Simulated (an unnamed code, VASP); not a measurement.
# SnAu (Yuanjiangite) in two plane-wave programs

One calculation is typed for both programs; each brings its own data sets and cutoff. How far apart do they land?

Main program and level: unnamed code; plane waves, with VASP 6.6.1 beside it; relaxation of cell and atoms at LDA.

The database entry behind the starting cell differs from later determinations by our own check (0.1 to 0.3 % short, probably kX units), so it need not match the best structure at ambient conditions.

### Step 1. The structure

The structure is hexagonal, space group P6_3/mmc (No. 194). Conventional cell: a = 4.314 Å, b = 4.314 Å, c = 5.512 Å, α = 90.00°, β = 90.00°, γ = 120.00°. Nearest to Au lie 2 Au at 2.76 Å and 6 Sn at 2.85 Å. Nearest to Sn lie 6 Au at 2.85 Å. Farther neighbours are not listed.

Coordinates:

```cif
data_structure
_symmetry_space_group_name_H-M 'P6_3/mmc'
_symmetry_Int_Tables_number 194
_cell_length_a 4.3140
_cell_length_b 4.3140
_cell_length_c 5.5120
_cell_angle_alpha 90.000
_cell_angle_beta 90.000
_cell_angle_gamma 120.000
_cell_volume 88.84
loop_
_atom_site_label
_atom_site_type_symbol
_atom_site_symmetry_multiplicity
_atom_site_Wyckoff_symbol
_atom_site_fract_x
_atom_site_fract_y
_atom_site_fract_z
_atom_site_occupancy
Au1 Au 2 a 0.00000 0.00000 0.50000 1
Sn1 Sn 2 c 0.66667 0.33333 0.75000 1
```

### Step 2. The unnamed code: relaxation of cell and atoms, LDA

The unnamed code runs on its default PAW (the set named soft_2) files.

The relaxed volume is the usual yardstick between codes: its relative difference is about their pressure difference at one cell divided by the bulk modulus.

The input, input.yaml:

```yaml
crystal:
  lattice:
    - [4.314, 0.0, 0.0]
    - [-2.157, 3.7360335919, 0.0]
    - [0.0, 0.0, 5.512]
  atoms:
    - { symbol: Au, position: [0.0, 0.0, 0.5] }
    - { symbol: Au, position: [0.0, 0.0, 0.0] }
    - { symbol: Sn, position: [0.6666666667, 0.3333333333, 0.75] }
    - { symbol: Sn, position: [0.3333333333, 0.6666666667, 0.25] }
hamiltonian:
  xc: lda
  pseudopotentials: { kind: paw }
kpoints:
  mp_grid: { grid: [6, 6, 4] }
scf:
  occupations: { method: fermi_dirac, width: 0.05 }
relax:
  f_tol: 0.01
  max_steps: 60
  cell: { stress_tol: 0.05 }
output:
  forces: true
  stress: true
```

Command:

```sh
$ dft run input.yaml --threads 4 --pin off --max-ram 9216MiB --backend cpu --events-out ev --progress --plain --runs-dir out
```

Numbers of over 12 decimals in the logs are rounded to 6 here.

The program printed:

```text
Engine: dft, x86_64-unknown-linux-gnu
Pseudopotentials: kind: paw
Pseudopotential: Au, paw, valence charge 19, recommended cutoff 420 eV (normal), Au.paw
Pseudopotential: Sn, paw, valence charge 14, recommended cutoff 420 eV (normal), Sn.paw
Functional definition: SPW92
  exchange = slater_x
  correlation = pw_c
Crystal: 4 atoms, lattice volume = 88.838 Å³
Basis set: ecut = 420 eV, 1753 PW (Γ)
Bands: 40, of which v1, the nominal top of the filled ones, is band 33 counted from 1 (32 counted from 0)
Symmetry: 24 space group operations
Space group: P63/mmc (ITA 194), of the structure as read, at distance tolerance 4.5e-5 Å
k-points: 21 of 144
Non-local potential: Au, projectors of the file, l = 0: 3, l = 1: 2, l = 2: 2, l = 3: 1
Non-local potential: Sn, projectors of the file, l = 0: 2, l = 1: 2, l = 2: 2, l = 3: 2
PAW form: soft (Blöchl's): semilocal exchange-correlation on the pseudo side does not see the compensation charge
PAW frozen core: Au, regenerated for the run's functional, and the local potential with it (the file was generated under x = pbe(κ = 0.804, μ = 0.219515), c = pbe(β = 0.066725))
PAW frozen core: Sn, regenerated for the run's functional, and the local potential with it (the file was generated under x = pbe(κ = 0.804, μ = 0.219515), c = pbe(β = 0.066725))
PAW one-centre angular grid: Au, 590 points (default); XC on 64 Gauss nodes
PAW one-centre angular grid: Sn, 590 points (default); XC on 64 Gauss nodes
Initial density: superposition of atomic densities (neutral atoms: chi_scale 0, normalization atom), corrected by the library's trained network
Initial wavefunctions: pseudopotential atomic-orbital guess
Functional: x = slater, c = lda
SCF iter   1: F=—  HF=-37489.790366 eV  |F-HF|=—  |Δ(HF+E_count)|=         —  Δρ=7.30e-3  dr2=2.30e-2  ethr=1.77e-3  ⟨swp⟩=7.0  Hψ=3449  notcnv=0  defer=3
preconditioner: auto → LDOS  [metal: Δε(μ)=0.021 eV  Ē_g=15.673 eV  σ=0.050 eV  W_gap=0.11  n_scr=22 (ndim 8)  ℏωp=27.9 eV  f_vac=0.022  D(μ)=1.60/eV (n_scr^D=8)  β→1.0]
SCF iter   2: F=—  HF=-37489.787229 eV  |F-HF|=—  |Δ(HF+E_count)|=   3.14e-3  Δρ=3.52e-3  dr2=9.14e-3  ethr=3.48e-5  ⟨swp⟩=2.0  Hψ=1644  notcnv=0  defer=36
SCF iter   3: F=—  HF=-37489.782258 eV  |F-HF|=—  |Δ(HF+E_count)|=   4.97e-3  Δρ=7.41e-4  dr2=3.48e-4  ethr=1.39e-5  ⟨swp⟩=2.0  Hψ=1440  notcnv=0  defer=36
SCF iter   4: F=—  HF=-37489.782164 eV  |F-HF|=—  |Δ(HF+E_count)|=   9.42e-5  Δρ=2.13e-4  dr2=3.34e-5  ethr=5.28e-7  ⟨swp⟩=2.0  Hψ=1453  notcnv=0  defer=36
SCF iter   5: F=—  HF=-37489.782153 eV  |F-HF|=—  |Δ(HF+E_count)|=   1.11e-5  Δρ=3.72e-5  dr2=8.34e-7  ethr=5.07e-8  ⟨swp⟩=2.0  Hψ=1307  notcnv=0  defer=36
SCF iter   6: F=-37489.782153 eV  HF=-37489.782153 eV  |F-HF|=6.22e-9  |Δ(HF+E_count)|=   8.67e-8  Δρ=6.31e-6  dr2=2.67e-8  ethr=1.52e-10  ⟨swp⟩=5.0  Hψ=2926  notcnv=0
SCF 1 converged in 6 iterations: F = -37489.782153 eV  dr2 = 2.67e-8
  greatest PAW one-centre occupation: 1.003 electrons in one spin orbital (limit 2), on the Au atom at site 1 (counted from 0), in its partial waves of l = 0
relax step   1: F+E_penalty+E_count = -37489.78215282 eV  Δ(F+E_penalty+E_count) = +0.000e0 eV  max|allowed force component| = 8.905e-17 eV/Å  Δτ_max = 0.0000 Å  P = -1.057 GPa  Ω = 88.838 Å³  (6 SCF iters, dr2 threshold 1.00e-7 eV, accepted)
[...]
relax step   2: F+E_penalty+E_count = -37489.78308588 eV  Δ(F+E_penalty+E_count) = -9.331e-4 eV  max|allowed force component| = 3.759e-17 eV/Å  Δτ_max = 0.0000 Å  P = +1.489 GPa  Ω = 86.488 Å³  energy of the carried Pulay correction = +6.788e-4 eV  (5 SCF iters, dr2 threshold 4.00e-7 eV, accepted)
[...]
relax step   3: F+E_penalty+E_count = -37489.78858379 eV  Δ(F+E_penalty+E_count) = -5.498e-3 eV  max|allowed force component| = 2.486e-17 eV/Å  Δτ_max = 0.0000 Å  P = +0.010 GPa  Ω = 87.729 Å³  energy of the carried Pulay correction = +3.159e-4 eV  (5 SCF iters, dr2 threshold 4.00e-7 eV, accepted)
[...]
relax step   4: F+E_penalty+E_count = -37489.78880587 eV  Δ(F+E_penalty+E_count) = -2.221e-4 eV  max|allowed force component| = 3.816e-17 eV/Å  Δτ_max = 0.0000 Å  P = +0.006 GPa  Ω = 87.708 Å³  energy of the carried Pulay correction = +3.209e-4 eV  (4 SCF iters, dr2 threshold 7.63e-8 eV, accepted)
[...]
relax step   5: F+E_penalty+E_count = -37489.78849668 eV  Δ(F+E_penalty+E_count) = +3.092e-4 eV  max|allowed force component| = 1.677e-17 eV/Å  Δτ_max = 0.0000 Å  P = +0.008 GPa  Ω = 87.708 Å³  stress off target by 4.69e-2 GPa  SCF on the basis re-selected at this cell (its energy is not comparable with the rows above)  (6 SCF iters)
basis re-selected at this cell: Δ(F+E_penalty+E_count) = +3.092e-4 eV, ΔP = +0.002 GPa vs the last step (what re-selecting the basis moved, of the pressure what is left beyond the Pulay correction that the steps carried, after the strain that the cell walked since its last selection, with what the two solves' SCF thresholds leave and, on support functions, any second-order correction that the steps lacked; it is no m [...]
SCF converged after 6 iterations
Free energy (F): -37489.788497 eV
Harris-Foulkes:  -37489.788497 eV  (|F-HF|=0.00e0)
Internal energy: -37489.778340 eV  (E = F + TS)
E sigma→0 (E₀):  -37489.783418 eV
Entropy (-TS):   -0.010157 eV (-2.539 meV/atom)
Fermi energy:    14.621134 eV
--- Per-component energies (eV) ---
  E_band       = -738.713196
  E_kinetic    = 1588.932523
  E_local      = -6199.805489  (includes V_loc(G=0)·N_el)
  E_nonlocal   = 103.344120
  E_hartree    = 2982.345081
  E_xc         = -1213.809476
  E_vxc        = -750.465352  (∫ρ·V_xc dr)
  E_paw        = -26836.809958  (= ΣΔE_a)
  E_vpaw       = -1445.411557  (= ΣTr[D̂ρ^β])
  E_aug_tail   = 0.002495  (compensation charges beyond the density's cutoff)
  E_ewald      = -7915.872868
  E_core_change = 1.895232  (= ΣΔE_core)
  E_smearing   = -0.010157  (= −TS)
  E_closure    = -0.000000  (closes the sum)
  Σ components = -37489.788497   (vs F -37489.788497, Δ=0.00e0)
--- Forces (eV/Å), atoms counted from 1 ---
  atom   1  Au    -0.00000000     0.00000000     0.00000000
  atom   2  Au     0.00000000     0.00000000    -0.00000000
  atom   3  Sn     0.00000000    -0.00000000     0.00000000
  atom   4  Sn     0.00000000     0.00000000    -0.00000000
  max |Σ_I F_I| component: 2.78e-17 eV/Å
--- Stress (GPa, compression-positive) ---
       -0.011198      -0.000000       0.000000
        0.000000      -0.011198      -0.000000
        0.000000      -0.000000       0.046865
  P = ⅓ Tr σ = 0.0082 GPa (0.082 kbar)
--- Relaxed structure (4 steps of the walk, 4 accepted, 1 SCFs on fresh bases) ---
  F+E_penalty+E_count = -37489.78849668 eV   max|allowed force component| = 1.677e-17 eV/Å   (the final SCF, on the basis selected at the relaxed cell)
  cell:  # Å, volume = 87.7081 Å³
    - [4.271397, 0, 0]
    - [-2.135698, 3.699138, -1.9391622463311318e-19]
    - [0, -2.8609652560174405e-19, 5.550972]
  atoms:
    - { symbol: Au, position: [0, 0, 0.500000] }
    - { symbol: Au, position: [0, 0, 0] }
    - { symbol: Sn, position: [0.666667, 0.333333, 0.750000] }
    - { symbol: Sn, position: [0.333333, 0.666667, 0.250000] }
```

The job ended after 4 s (4 threads of Intel Xeon 6975P-C (Granite Rapids), shared host; peak memory 0.47 GiB).

### Step 3. VASP: relaxation of cell and atoms, LDA

The same cell, functional (in two slightly different forms), mesh and smearing now go to VASP, with its own data sets and cutoff.

Lines of VASP's logs that name or quote its potential files are left out.

The input, INCAR:

```
SYSTEM = SnAu
PREC = Accurate
ENCUT = 520
EDIFF = 1E-06
NELM = 100
ISMEAR = -1
SIGMA = 0.05
LREAL = .FALSE.
ALGO = Normal
GGA = CA
NBANDS = 31
LORBIT = 11
LWAVE = .FALSE.
LCHARG = .FALSE.
KPAR = 2
IBRION = 2
NSW = 60
ISIF = 3
EDIFFG = -0.01
```

The input, POSCAR:

```
SnAu
1.0
    4.3140000000      0.0000000000      0.0000000000
   -2.1570000000      3.7360335919      0.0000000000
    0.0000000000      0.0000000000      5.5120000000
Au Sn
2 2
Direct
    0.0000000000      0.0000000000      0.5000000000
    0.0000000000      0.0000000000      0.0000000000
    0.6666666667      0.3333333333      0.7500000000
    0.3333333333      0.6666666667      0.2500000000
```

The input, KPOINTS:

```
Automatic mesh
0
Gamma
6 6 4
0 0 0
```

Potentials, in the order of the species: Au and Sn_d (PBE family, release 64).

Command:

```sh
$ mpirun -np 2 vasp_std
```

The program printed:

```text
[banner, memory and clock lines left out]
running    2 mpi-ranks, on    1 nodes
 distrk:  each k-point on    1 cores,    2 groups
 distr:  one band on    1 cores,    1 groups

 POSCAR found type information on POSCAR AuSn
 POSCAR found :  2 types and       4 ions
|                                                                             |
|               ----> ADVICE to this user running VASP <----                  |
|                                                                             |
|     You enforced a specific xc type in the INCAR file but a different       |
|     [... a line on the potential file left out ...]
|     I HOPE YOU KNOW WHAT YOU ARE DOING!                                     |
|                                                                             |

 LDA part: xc-table for (Slater(with rela. corr.)+CA(PZ))
 , standard interpolation
 POSCAR, INCAR and KPOINTS ok, starting setup
 FFT: planning ... GRIDC
 FFT: planning ... GRID_SOFT
 FFT: planning ... GRID
 WAVECAR not read
 entering main loop
       N       E                     dE             d eps       ncg     rms          rms(c)
DAV:   1     0.503592276491E+03    0.50359E+03   -0.24706E+04  1396   0.232E+03
DAV:   2     0.406124947714E+02   -0.46298E+03   -0.44523E+03  1324   0.605E+02
DAV:   3    -0.183331721523E+02   -0.58946E+02   -0.56820E+02  1492   0.173E+02
DAV:   4    -0.204710603717E+02   -0.21379E+01   -0.21321E+01  1507   0.357E+01
DAV:   5    -0.205376468502E+02   -0.66586E-01   -0.66583E-01  1763   0.654E+00    0.120E+01
DAV:   6    -0.189263995650E+02    0.16112E+01   -0.71901E+00  1393   0.176E+01    0.749E+00
DAV:   7    -0.188496127850E+02    0.76787E-01   -0.35138E-01  1422   0.515E+00    0.397E+00
DAV:   8    -0.188190978164E+02    0.30515E-01   -0.78437E-02  1613   0.266E+00    0.425E-01
DAV:   9    -0.188164244867E+02    0.26733E-02   -0.10678E-02  1584   0.108E+00    0.185E-01
DAV:  10    -0.188162090499E+02    0.21544E-03   -0.19856E-03  1606   0.462E-01    0.515E-02
DAV:  11    -0.188162093971E+02   -0.34721E-06   -0.51581E-05  1515   0.596E-02    0.207E-02
DAV:  12    -0.188162087770E+02    0.62008E-06   -0.66661E-06  1527   0.283E-02
   1 F= -.18816209E+02 E0= -.18810071E+02  d E =-.188162E+02
[...]
2 F= -.18818150E+02 E0= -.18812677E+02  d E =-.194076E-02
[...]
3 F= -.18819053E+02 E0= -.18813346E+02  d E =-.284414E-02
[...]
4 F= -.18820564E+02 E0= -.18815054E+02  d E =-.151143E-02
[...]
5 F= -.18820859E+02 E0= -.18816920E+02  d E =-.180644E-02
 curvature:   0.31 expect dE= 0.150E-03 dE for cont linesearch  0.126E-03
 ZBRENT: interpolating
 opt :   2.2481  next Energy=   -18.821427 (dE=-0.237E-02)
 bond charge predicted
       N       E                     dE             d eps       ncg     rms          rms(c)
DAV:   1    -0.188323954387E+02   -0.11536E-01   -0.49726E-01  1430   0.469E+00    0.577E-01
DAV:   2    -0.188251603348E+02    0.72351E-02   -0.11130E-02  1511   0.105E+00    0.333E-01
DAV:   3    -0.188213577979E+02    0.38025E-02   -0.46670E-03  1749   0.827E-01    0.615E-02
DAV:   4    -0.188213986984E+02   -0.40901E-04   -0.78392E-04  1444   0.203E-01    0.382E-02
DAV:   5    -0.188213945064E+02    0.41920E-05   -0.32513E-05  1784   0.502E-02    0.676E-03
DAV:   6    -0.188213941765E+02    0.32993E-06   -0.23388E-06  1076   0.146E-02
   6 F= -.18821394E+02 E0= -.18816594E+02  d E =-.234126E-02
 curvature:  -1.40 expect dE=-0.113E-04 dE for cont linesearch -0.303E-06
 trial: gam= 0.01601 g(F)=  0.204E-46 g(S)=  0.803E-05 ort = 0.233E-04 (trialstep = 0.119E+01)
 search vector abs. value=  0.942E-05
 reached required accuracy - stopping structural energy minimisation
```

OUTCAR, selected parts (step 3):

```text
ion  position               nearest neighbor table
   1  0.000  0.000  0.500-   2 2.76   2 2.76   4 2.85   3 2.85   4 2.85   3 2.85   3 2.85   4 2.85

  LATTYP: Found a hexagonal cell.
 ALAT       =     4.3140000000
 C/A-ratio  =     1.2777005100

 Subroutine GETGRP returns: Found 24 space group operations
 (whereof 12 operations were pure point group operations)

The static configuration has the point symmetry D_3d.
 The point group associated with its full space group is D_6h.

 Found     21 irreducible k-points:

   k-points           NKPTS =     21   k-points in BZ     NKDIM =     21   number of bands    NBANDS=     31

   dimension x,y,z NGX =    32 NGY =   32 NGZ =   42
   dimension x,y,z NGXF=    64 NGYF=   64 NGZF=   84

   ENCUT  =  520.0 eV  38.22 Ry    6.18 a.u.   8.02  8.02 10.25*2*pi/ulx,y,z

   NELECT =      50.0000    total number of electrons

 k-points in reciprocal lattice and weights: Automatic mesh
   0.00000000  0.00000000  0.00000000       0.007
   0.16666667  0.00000000  0.00000000       0.042
   0.33333333  0.00000000  0.00000000       0.042
   0.50000000  0.00000000  0.00000000       0.021
   0.16666667  0.16666667  0.00000000       0.042
   0.33333333  0.16666667  0.00000000       0.083
   0.33333333  0.33333333  0.00000000       0.014
   0.00000000  0.00000000  0.25000000       0.014
   0.16666667  0.00000000  0.25000000       0.083
[...]
0.33333333  0.16666667  0.50000000       0.083
   0.33333333  0.33333333  0.50000000       0.014

 average (electrostatic) potential at core
       1 -65.7149       2 -65.7149       3 -98.1505       4 -98.1505

 E-fermi :   8.5773

 k-point     1 :       0.0000    0.0000    0.0000
  band No.  band energies     occupation
    ...
     19       3.7151      2.00000
     20       3.7151      2.00000
     21       4.6507      2.00000
     22       4.6507      2.00000
     23       7.5352      2.00000
     24       9.5055      0.00000
     25       9.5055      0.00000
     26      11.5814      0.00000
     27      11.8179      0.00000
     28      12.0613      0.00000
    ...

 k-point     2 :       0.1667    0.0000    0.0000
  band No.  band energies     occupation
    ...
     21       4.6278      2.00000
     22       4.6532      2.00000
     23       7.1801      2.00000
     24       7.4627      2.00000
     25       8.6084      0.69813
     26      10.2369      0.00000
     27      12.2861      0.00000
     28      12.5647      0.00000
     29      13.1391      0.00000
     30      13.3833      0.00000
    ...

 k-point     3 :       0.3333    0.0000    0.0000
  band No.  band energies     occupation
    ...
     21       4.5881      2.00000
     22       4.6597      2.00000
     23       5.3025      2.00000
     24       7.1494      2.00000
     25       7.2914      2.00000
     26       8.7210      0.10683
     27      10.1669      0.00000
     28      12.4920      0.00000
     29      13.1881      0.00000
     30      13.6074      0.00000
    ...

  Total       -0.0167230     -0.0167230     -0.0103279     -0.0000000      0.0000000      0.0000000
  in kB       -0.3044623     -0.3044623     -0.1880322     -0.0000000      0.0000000      0.0000000
  external PRESSURE =      -0.2656523 kB  Pullay stress =       0.0000000 kB

  energy-cutoff  :      520.00
  volume of cell :       88.00
      direct lattice vectors                 reciprocal lattice vectors
     4.273418297  0.000000000  0.000000000     0.234004708  0.135102681 -0.000000000
    -2.136709148  3.700888806  0.000000000    -0.000000000  0.270205362  0.000000000
     0.000000000 -0.000000000  5.564284130     0.000000000  0.000000000  0.179717638

 POSITION                                       TOTAL-FORCE (eV/Angst)
 -----------------------------------------------------------------------------------
      0.00000     -0.00000      2.78214         0.000000      0.000000      0.000000
      0.00000      0.00000      0.00000         0.000000      0.000000      0.000000
      2.13671      1.23363      4.17321        -0.000000      0.000000      0.000000
     -0.00000      2.46726      1.39107         0.000000     -0.000000     -0.000000
 -----------------------------------------------------------------------------------
    total drift:                                0.000000     -0.000000      0.000000

  FREE ENERGIE OF THE ION-ELECTRON SYSTEM (eV)
  ---------------------------------------------------
  free  energy   TOTEN  =       -18.8213941765 eV

  energy  without entropy=      -18.8117940856  energy(sigma->0) =      -18.81659413

 reached required accuracy - stopping structural energy minimisation

 total charge
# of ion       s       p       d       tot
------------------------------------------
    1        0.653   0.429   8.686   9.768
    2        0.653   0.429   8.686   9.768
    3        1.201   1.027  10.020  12.248
    4        1.201   1.027  10.020  12.248
--------------------------------------------------
tot          3.707   2.911  37.413  44.031

[... 3 further parts left out ...]
```

CONTCAR:

```
SnAu
   1.00000000000000
     4.2734182968684689    0.0000000000000000    0.0000000000000000
    -2.1367091484342344    3.7008888060599889    0.0000000000000000
     0.0000000000000000   -0.0000000000000000    5.5642841297341077
  Au              Sn
     2     2
Direct
     0.0000000000000000    0.0000000000000000    0.5000000000000000
     0.0000000000000000    0.0000000000000000    0.0000000000000000
     0.6666666667000030    0.3333333332999970    0.7500000000000000
     0.3333333332999970    0.6666666667000030    0.2500000000000000
```

The PAW data sets were made with PBE, though LDA sets exist; this is a small mismatch. The run keeps the 24 symmetry operations of its start, so it cannot find a distortion of lower symmetry.

### Step 4. Differences

Known differences besides the potentials themselves: the two LDA forms differ slightly; both relaxations stop at a tolerance, which leaves soft axes loose, and VASP keeps its plane-wave basis; the data sets hold 66 valence electrons in the unnamed code (default PAW (the set named soft_2) files) and 50 in VASP; the cutoff is 420 eV in the unnamed code and 520 eV in VASP; the unnamed code makes its cores anew for this functional, VASP keeps those of its PBE data sets; VASP's log shows a relativistic correction to its local exchange, the unnamed code's none; the unnamed code adds a Pulay correction to the stress that steers its cell, VASP none. Total energies have different zeros and are not compared.

Compared:

| quantity | unnamed code | VASP | difference |
| --- | --- | --- | --- |
| volume (Å³) | 87.71 | 88.00 | -0.33 % |
| edge a after relaxation, in the typed setting (Å) | 4.271 | 4.273 | -0.05 % |
| edge c after relaxation, in the typed setting (Å) | 5.551 | 5.564 | -0.24 % |

The walks stopped with 0.01 GPa left in the unnamed code and -0.03 GPa in VASP; each walk ends within a tolerance, so the volume difference is uncertain by about these residues over the bulk modulus, most in soft cells.

### Step 5. Results

```
difference in volume (relaxation of cell and atoms, LDA) : -0.33 %
```

**Reading.** The difference in volume is -0.33 % (relaxation of cell and atoms, LDA), within the 1.2 % picked in this series as the mark of a large difference, as far as the stopping tolerances let one tell. Such differences can come from data sets, numerical settings and the points named under the comparisons, not from the functional's error against experiment.

[Lines on the potential files, build, host, timing and source positions are cut from VASP's logs without a mark.]

[Logs are printed without paths, hosts, clocks, repeated set-up lines and the standing remarks that a program may print on its own settings, such as how far it seeks lower states.]

[Hosts, paths, dates, database ids (printed as entryN), source tags and the programs' standing remarks are cut or masked in the printed files.]

[VASP's PBE data sets in a run with another functional are called a small mismatch above; for pressures it isn't always small: they can move by 1 GPa and more.]
